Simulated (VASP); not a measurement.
Sn (diamond): the lattice constant a from VASP (plane waves, PAW) at several levels of theory. Static lattice.

```csv
level,lattice constant a (Å),error against measurement
LDA,6.475,-0.0 %
PBE,6.656,+2.8 %
PBEsol,6.539,+1.0 %
RPBE,6.733,+3.9 %
AM05,6.557,+1.2 %
PBE-D3(BJ),6.572,+1.5 %
PBE-D4,6.563,+1.3 %
optB88-vdW,6.637,+2.5 %
rev-vdW-DF2,6.609,+2.0 %
SCAN,6.552,+1.2 %
r2SCAN,6.568,+1.4 %
```

Measured: 6.477 Å at 0 K (as given by Daniel Mejia-Rodriguez et al., Physical Review B (2018), arXiv:1807.09216; static lattice: zero-point anharmonic expansion removed).

The cell of the LDA run:

```cif
data_Sn8
_chemical_formula_sum 'Sn8'
_space_group_name_H-M_alt 'Fd-3m :1'
_space_group_IT_number 227
_space_group_name_Hall 'F 4d 2 3 -1d'
_cell_length_a 6.47525
_cell_length_b 6.47525
_cell_length_c 6.47525
_cell_angle_alpha 90.000
_cell_angle_beta 90.000
_cell_angle_gamma 90.000
loop_
_atom_site_label
_atom_site_type_symbol
_atom_site_symmetry_multiplicity
_atom_site_Wyckoff_symbol
_atom_site_fract_x
_atom_site_fract_y
_atom_site_fract_z
_atom_site_occupancy
Sn1 Sn 8 b 0.50000 0.50000 0.50000 1
```
(The calculation used a cell of 2 atoms; values per cell refer to that cell.)

Only levels that ran to the end are used. Left out are those held back, those with too coarse a band path, GW runs whose mesh misses a band edge, hybrids' fits of cells that aren't cubic and levels without matching references; a question may draw on a part of the rest.

The compound is Sn in the diamond structure, grey tin, stable below 13 °C.
